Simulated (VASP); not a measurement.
# TiAu (Pm-3m) in VASP: further runs

Runs on TiAu. Level: PBEsol. Tasks: single point.

All numbers are computed with VASP 6.6.1; they aren't measurements. Logs are shortened: lines on timing, memory, paths and dates and some standing lists are left out, and cuts for length are marked.

## Step 1: The cell of the first run

The structure is cubic, space group Pm-3m (No. 221). The conventional cell has a = 3.254 Å, b = 3.254 Å, c = 3.254 Å, α = 90.00°, β = 90.00°, γ = 90.00°. Within 3.7 Å of Ti (site symmetry m-3m) lie 8 Au at 2.82 Å and 6 Ti at 3.25 Å. Au (site symmetry m-3m) has 8 Ti at 2.82 Å and 6 Au at 3.25 Å within 3.7 Å.

## Step 2: Single point, PBEsol, collinear spin

Contents of INCAR:

```
SYSTEM = TiAu
  PREC = Accurate
  ENCUT = 520
  EDIFF = 1E-6
  ISMEAR = -1
  SIGMA = 0.05
  LREAL = .FALSE.
  LASPH = .TRUE.
  NELM = 150
  ALGO = Normal
  ISIF = 2
  LWAVE = .FALSE.
  LCHARG = .FALSE.
  ISPIN = 2
  MAGMOM = 0.89 0
  LORBIT = 11
  NUPDOWN = 0.89
  LMAXMIX = 4
  GGA = PS
  NBANDS = 22
```

Contents of KPOINTS:

```
regular mesh
0
G
  10 10 10
  0 0 0
```

Contents of POSCAR:

```
TiAu
1.0
    3.2540000000      0.0000000000      0.0000000000
    0.0000000000      3.2540000000      0.0000000000
    0.0000000000      0.0000000000      3.2540000000
Ti Au
1 1
Direct
    0.5000000000      0.5000000000      0.5000000000
    0.0000000000      0.0000000000      0.0000000000
```

Potentials or basis: VASP PAW PBE potentials, release 64 (Ti_sv, Au).

Command:

```sh
$ cat potpaw_PBE.64/Ti_sv/POTCAR potpaw_PBE.64/Au/POTCAR > POTCAR
$ mpirun -np 1 vasp_std > vasp.out
```

OUTCAR:

```text
SYSTEM = TiAu
   PREC = Accurate
   ENCUT = 520
   EDIFF = 1E-6
   ISMEAR = -1
   LREAL = .FALSE.
   LASPH = .TRUE.
   NELM = 150
   ISIF = 2
   ISPIN = 2
   LORBIT = 11
   NUPDOWN = 0.89
   GGA = PS

 ion  position               nearest neighbor table
   1  0.500  0.500  0.500-   2 2.82   2 2.82   2 2.82   2 2.82   2 2.82   2 2.82   2 2.82   2 2.82

   2  0.000  0.000  0.000-   1 2.82   1 2.82   1 2.82   1 2.82   1 2.82   1 2.82   1 2.82   1 2.82

  LATTYP: Found a simple cubic cell.
 ALAT       =     3.2540000000

  Lattice vectors:

 A1 = (   3.2540000000,   0.0000000000,   0.0000000000)
 A2 = (   0.0000000000,   3.2540000000,   0.0000000000)
 A3 = (   0.0000000000,   0.0000000000,   3.2540000000)

Analysis of symmetry for initial positions (statically):
=====================================================================
 Subroutine PRICEL returns:
 Original cell was already a primitive cell.

 Routine SETGRP: Setting up the symmetry group for a
 simple cubic supercell.

 Subroutine GETGRP returns: Found 48 space group operations
 (whereof 48 operations were pure point group operations)
 out of a pool of 48 trial point group operations.

The static configuration has the point symmetry O_h .

Analysis of symmetry for dynamics (positions and initial velocities):
=====================================================================
 Subroutine PRICEL returns:
 Original cell was already a primitive cell.

 Routine SETGRP: Setting up the symmetry group for a
 simple cubic supercell.

 Subroutine GETGRP returns: Found 48 space group operations
 (whereof 48 operations were pure point group operations)
 out of a pool of 48 trial point group operations.

The dynamic configuration has the point symmetry O_h .

Analysis of structural, dynamic, and magnetic symmetry:
=====================================================================
 Subroutine PRICEL returns:
 Original cell was already a primitive cell.

 Routine SETGRP: Setting up the symmetry group for a
 simple cubic supercell.

 Subroutine GETGRP returns: Found 48 space group operations
 (whereof 48 operations were pure point group operations)
 out of a pool of 48 trial point group operations.

The overall configuration has the point symmetry O_h .

 Subroutine INISYM returns: Found 48 space group operations
 (whereof 48 operations are pure point group operations),
 and found     1 'primitive' translations

----------------------------------------------------------------------------------------

                                     Primitive cell

  volume of cell :      34.4550

  direct lattice vectors                    reciprocal lattice vectors
     3.254000000  0.000000000  0.000000000     0.307314075  0.000000000  0.000000000
     0.000000000  3.254000000  0.000000000     0.000000000  0.307314075  0.000000000
     0.000000000  0.000000000  3.254000000     0.000000000  0.000000000  0.307314075

  length of vectors
     3.254000000  3.254000000  3.254000000     0.307314075  0.307314075  0.307314075

  position of ions in fractional coordinates (direct lattice)
     0.500000000  0.500000000  0.500000000
     0.000000000  0.000000000  0.000000000

  ion indices of the primitive-cell ions
   primitive index   ion index
                 1           1
                 2           2

----------------------------------------------------------------------------------------

 KPOINTS: regular mesh

Automatic generation of k-mesh.
 Grid dimensions read from file:
 generate k-points for:   10   10   10

 Generating k-lattice:

  Cartesian coordinates                     Fractional coordinates (reciprocal lattice)
     0.030731407  0.000000000  0.000000000     0.100000000  0.000000000  0.000000000
     0.000000000  0.030731407  0.000000000     0.000000000  0.100000000  0.000000000
     0.000000000  0.000000000  0.030731407     0.000000000  0.000000000  0.100000000

  Length of vectors
     0.030731407  0.030731407  0.030731407

  Shift w.r.t. Gamma in fractional coordinates (k-lattice)
     0.000000000  0.000000000  0.000000000

 Subroutine IBZKPT returns following result:
 ===========================================

 Found     56 irreducible k-points:

 Following reciprocal coordinates:
            Coordinates               Weight
  0.000000  0.000000  0.000000      1.000000
  0.100000  0.000000  0.000000      6.000000
  0.200000  0.000000  0.000000      6.000000
  0.300000  0.000000  0.000000      6.000000
  0.400000  0.000000  0.000000      6.000000
  0.500000  0.000000  0.000000      3.000000
[... 16 lines left out ...]
  0.200000  0.100000  0.100000     24.000000
  0.300000  0.100000  0.100000     24.000000
 [... further k-points ...]
   k-points           NKPTS =     56   k-points in BZ     NKDIM =     56   number of bands    NBANDS=     22
   number of dos      NEDOS =    301   number of ions     NIONS =      2
   total plane-waves  NPLWV =  13824
   dimension x,y,z NGX =    24 NGY =   24 NGZ =   24
   dimension x,y,z NGXF=    48 NGYF=   48 NGZF=   48
   ions per type =               1   1
   NGX,Y,Z   is equivalent  to a cutoff of  12.26, 12.26, 12.26 a.u.
   NGXF,Y,Z  is equivalent  to a cutoff of  24.52, 24.52, 24.52 a.u.
 SYSTEM =  TiAu
   PREC   = accura    normal or accurate (medium, high low for compatibility)
   ISTART =      0    job   : 0-new  1-cont  2-samecut
   ICHARG =      2    charge: 1-file 2-atom 10-const
   ISPIN  =      2    spin polarized calculation?
   LNONCOLLINEAR =      F non collinear calculations
   LSORBIT =      F    spin-orbit coupling
   LASPH  =      T    aspherical Exc in radial PAW
   ENCUT  =  520.0 eV  38.22 Ry    6.18 a.u.   6.05  6.05  6.05*2*pi/ulx,y,z
   NELM   =    150;   NELMIN=  2; NELMDL= -5     # of ELM steps
   EDIFF  = 0.1E-05   stopping-criterion for ELM
   LREAL  =      F    real-space projection
   EDIFFG = 0.1E-04   stopping-criterion for IOM
   NSW    =      0    number of steps for IOM
   IBRION =     -1    ionic relax: 0-MD 1-quasi-New 2-CG
   NFREE  =      0    steps in history (QN), initial steepest desc. (CG)
   ISIF   =      2    stress and relaxation
   ISYM   =      2    0-nonsym 1-usesym 2-fastsym
   POTIM  = 0.5000    time-step for ionic-motion
   TEBEG  =    0.0;   TEEND  =   0.0 temperature during run
   PSTRESS=    0.0 pullay stress
   NELECT =      23.0000    total number of electrons
   NUPDOWN=       0.8900    fix difference up-down
   EMIN   =  10.00;   EMAX   =-10.00  energy-range for DOS
   EFERMI =   0.00;   METHOD = LEGACY
   ISMEAR =    -1;   SIGMA  =   0.05  broadening in eV -4-tet -1-fermi 0-gaus
   EFERMI_NEDOS =   21; number of points for ismear=-14 and -15
   IALGO  =     38    algorithm
   IMIX   =      4    mixing-type and parameters
     AMIX     =   0.40;   BMIX     =  1.00
     AMIX_MAG =   1.60;   BMIX_MAG =  1.00
  volume/ion in A,a.u.               =      17.23       116.26
  Fermi-wavevector in a.u.,A,eV,Ry     =   1.430759  2.703743 27.852106  2.047072
  Thomas-Fermi vector in A             =   2.550570
   LORBIT       =     11    0 simple, 1 ext, 2 COOP (PROOUT), +10 PAW based schemes
   GGA     = PS    functional components
   LHFCALC =     F    Hartree Fock is set to
   AEXX    =    0.0000 exact exchange contribution
   IVDW    =     0    specifies the selected vdW correction
   LEPSILON=     F    determine dielectric tensor
   LRPA    =     F    only Hartree local field effects (RPA)
 spin polarized calculation
  energy-cutoff  :      520.00
  volume of cell :       34.46
 maximum number of plane-waves:       952
   NGX = 13   NGY = 13   NGZ = 13

 number of electron      23.0000003 magnetization       0.8900002

 Free energy of the ion-electron system (eV)
  ---------------------------------------------------
  ext. energy  EPLUGINS =         0.00000000
  ---------------------------------------------------
  free energy    TOTEN  =       -12.94128085 eV

  energy without entropy =      -12.91525044  energy(sigma->0) =      -12.92826565

 E-fermi :   9.1488     XC(G=0): -12.2503

 val. band max:        9.1514661471   @ k =   0.1000   0.0000   0.0000
 cond. band min:       9.1635519973   @ k =   0.3000   0.0000   0.0000
 fundamental gap:      0.0120858502
 Fermi energy:         9.1573689081

 spin component 1

 k-point     1 :       0.0000    0.0000    0.0000
  band No.  band energies     occupation
      1     -48.3268      1.00000
      2     -24.6063      1.00000
      3     -24.6063      1.00000
      4     -24.6063      1.00000
      5       0.3836      1.00000
      6       2.8961      1.00000
[... 14 lines left out ...]
     21      23.6073      0.00000
     22      25.5064      0.00000
[... 552 lines left out ...]
  band No.  band energies     occupation
      1     -48.3175      1.00000
      2     -24.6897      1.00000
      3     -24.6122      1.00000
      4     -24.6120      1.00000
      5       2.0287      1.00000
      6       3.4253      1.00000
[... 14 lines left out ...]
     21      24.0626      0.00000
     22      24.6699      0.00000

 [... further k-points ...]

 spin component 2

 k-point     1 :       0.0000    0.0000    0.0000
  band No.  band energies     occupation
      1     -47.7316      1.00000
      2     -24.0087      1.00000
      3     -24.0087      1.00000
      4     -24.0087      1.00000
      5       0.5935      1.00000
      6       3.0430      1.00000
[... 14 lines left out ...]
     21      24.0353      0.00000
     22      25.7246      0.00000
[... 552 lines left out ...]
  band No.  band energies     occupation
      1     -47.7224      1.00000
      2     -24.0917      1.00000
      3     -24.0144      1.00000
      4     -24.0141      1.00000
      5       2.2158      1.00000
      6       3.5325      1.00000
[... 14 lines left out ...]
     21      24.3278      0.00000
     22      24.9062      0.00000

 [... further k-points ...]

------------------------ aborting loop because EDIFF is reached ----------------------------------------

  FORCE on cell =-STRESS in cart. coord.  units (eV):
  Direction    XX          YY          ZZ          XY          YZ          ZX
  --------------------------------------------------------------------------------------
  -------------------------------------------------------------------------------------
  Total       -0.8784633     -0.8784633     -0.8784633     -0.0000000      0.0000000      0.0000000
  in kB      -40.8490139    -40.8490139    -40.8490139     -0.0000000      0.0000000      0.0000000
  external PRESSURE =     -40.8490139 kB  Pullay stress =       0.0000000 kB

 VOLUME and BASIS-vectors are now :
 -----------------------------------------------------------------------------
  energy-cutoff  :      520.00
  volume of cell :       34.46
      direct lattice vectors                 reciprocal lattice vectors
     3.254000000  0.000000000  0.000000000     0.307314075  0.000000000  0.000000000
     0.000000000  3.254000000  0.000000000     0.000000000  0.307314075  0.000000000
     0.000000000  0.000000000  3.254000000     0.000000000  0.000000000  0.307314075

 POSITION                                       TOTAL-FORCE (eV/Angst)
 -----------------------------------------------------------------------------------
      1.62700      1.62700      1.62700         0.000000      0.000000      0.000000
      0.00000      0.00000      0.00000         0.000000      0.000000      0.000000
 -----------------------------------------------------------------------------------
    total drift:                                0.000000      0.000000     -0.000000

  FREE ENERGIE OF THE ION-ELECTRON SYSTEM (eV)
  ---------------------------------------------------
  free  energy   TOTEN  =       -12.9412808508 eV

  energy  without entropy=      -12.9152504414  energy(sigma->0) =      -12.92826565

 total charge

# of ion       s       p       d       tot
------------------------------------------
    1        2.185   6.119   1.809  10.112
    2        0.727   0.463   8.598   9.788
--------------------------------------------------
tot          2.912   6.581  10.407  19.900

 magnetization (x)

# of ion       s       p       d       tot
------------------------------------------
    1        0.005   0.016   0.605   0.625
    2       -0.008   0.021   0.064   0.077
--------------------------------------------------
tot         -0.003   0.037   0.669   0.703
```

Wall time 29 s (1 thread of AMD EPYC 9R45 (Zen 5), shared host); peak memory 0.17 GiB.

What came out:

| Property | Result |
| --- | --- |
| Free energy | -12.9413 eV |
| Pressure | -4.1 GPa |
| Net moment | 0.89 μB per cell |
| Site moments | Ti +0.62; Au +0.08 μB |
| Valence electrons inside the program's atomic spheres | Ti 10.11; Au 9.79 |

Caveat: the cell stands under tension; the PAW data sets were made with another functional, which shifts forces and pressure a little; spin-orbit coupling is left out, which moves the levels of the heavy elements; the total moment is fixed, so each spin has its own Fermi level and the state may be an excited one.

(Part 1 of 2 ends here.)
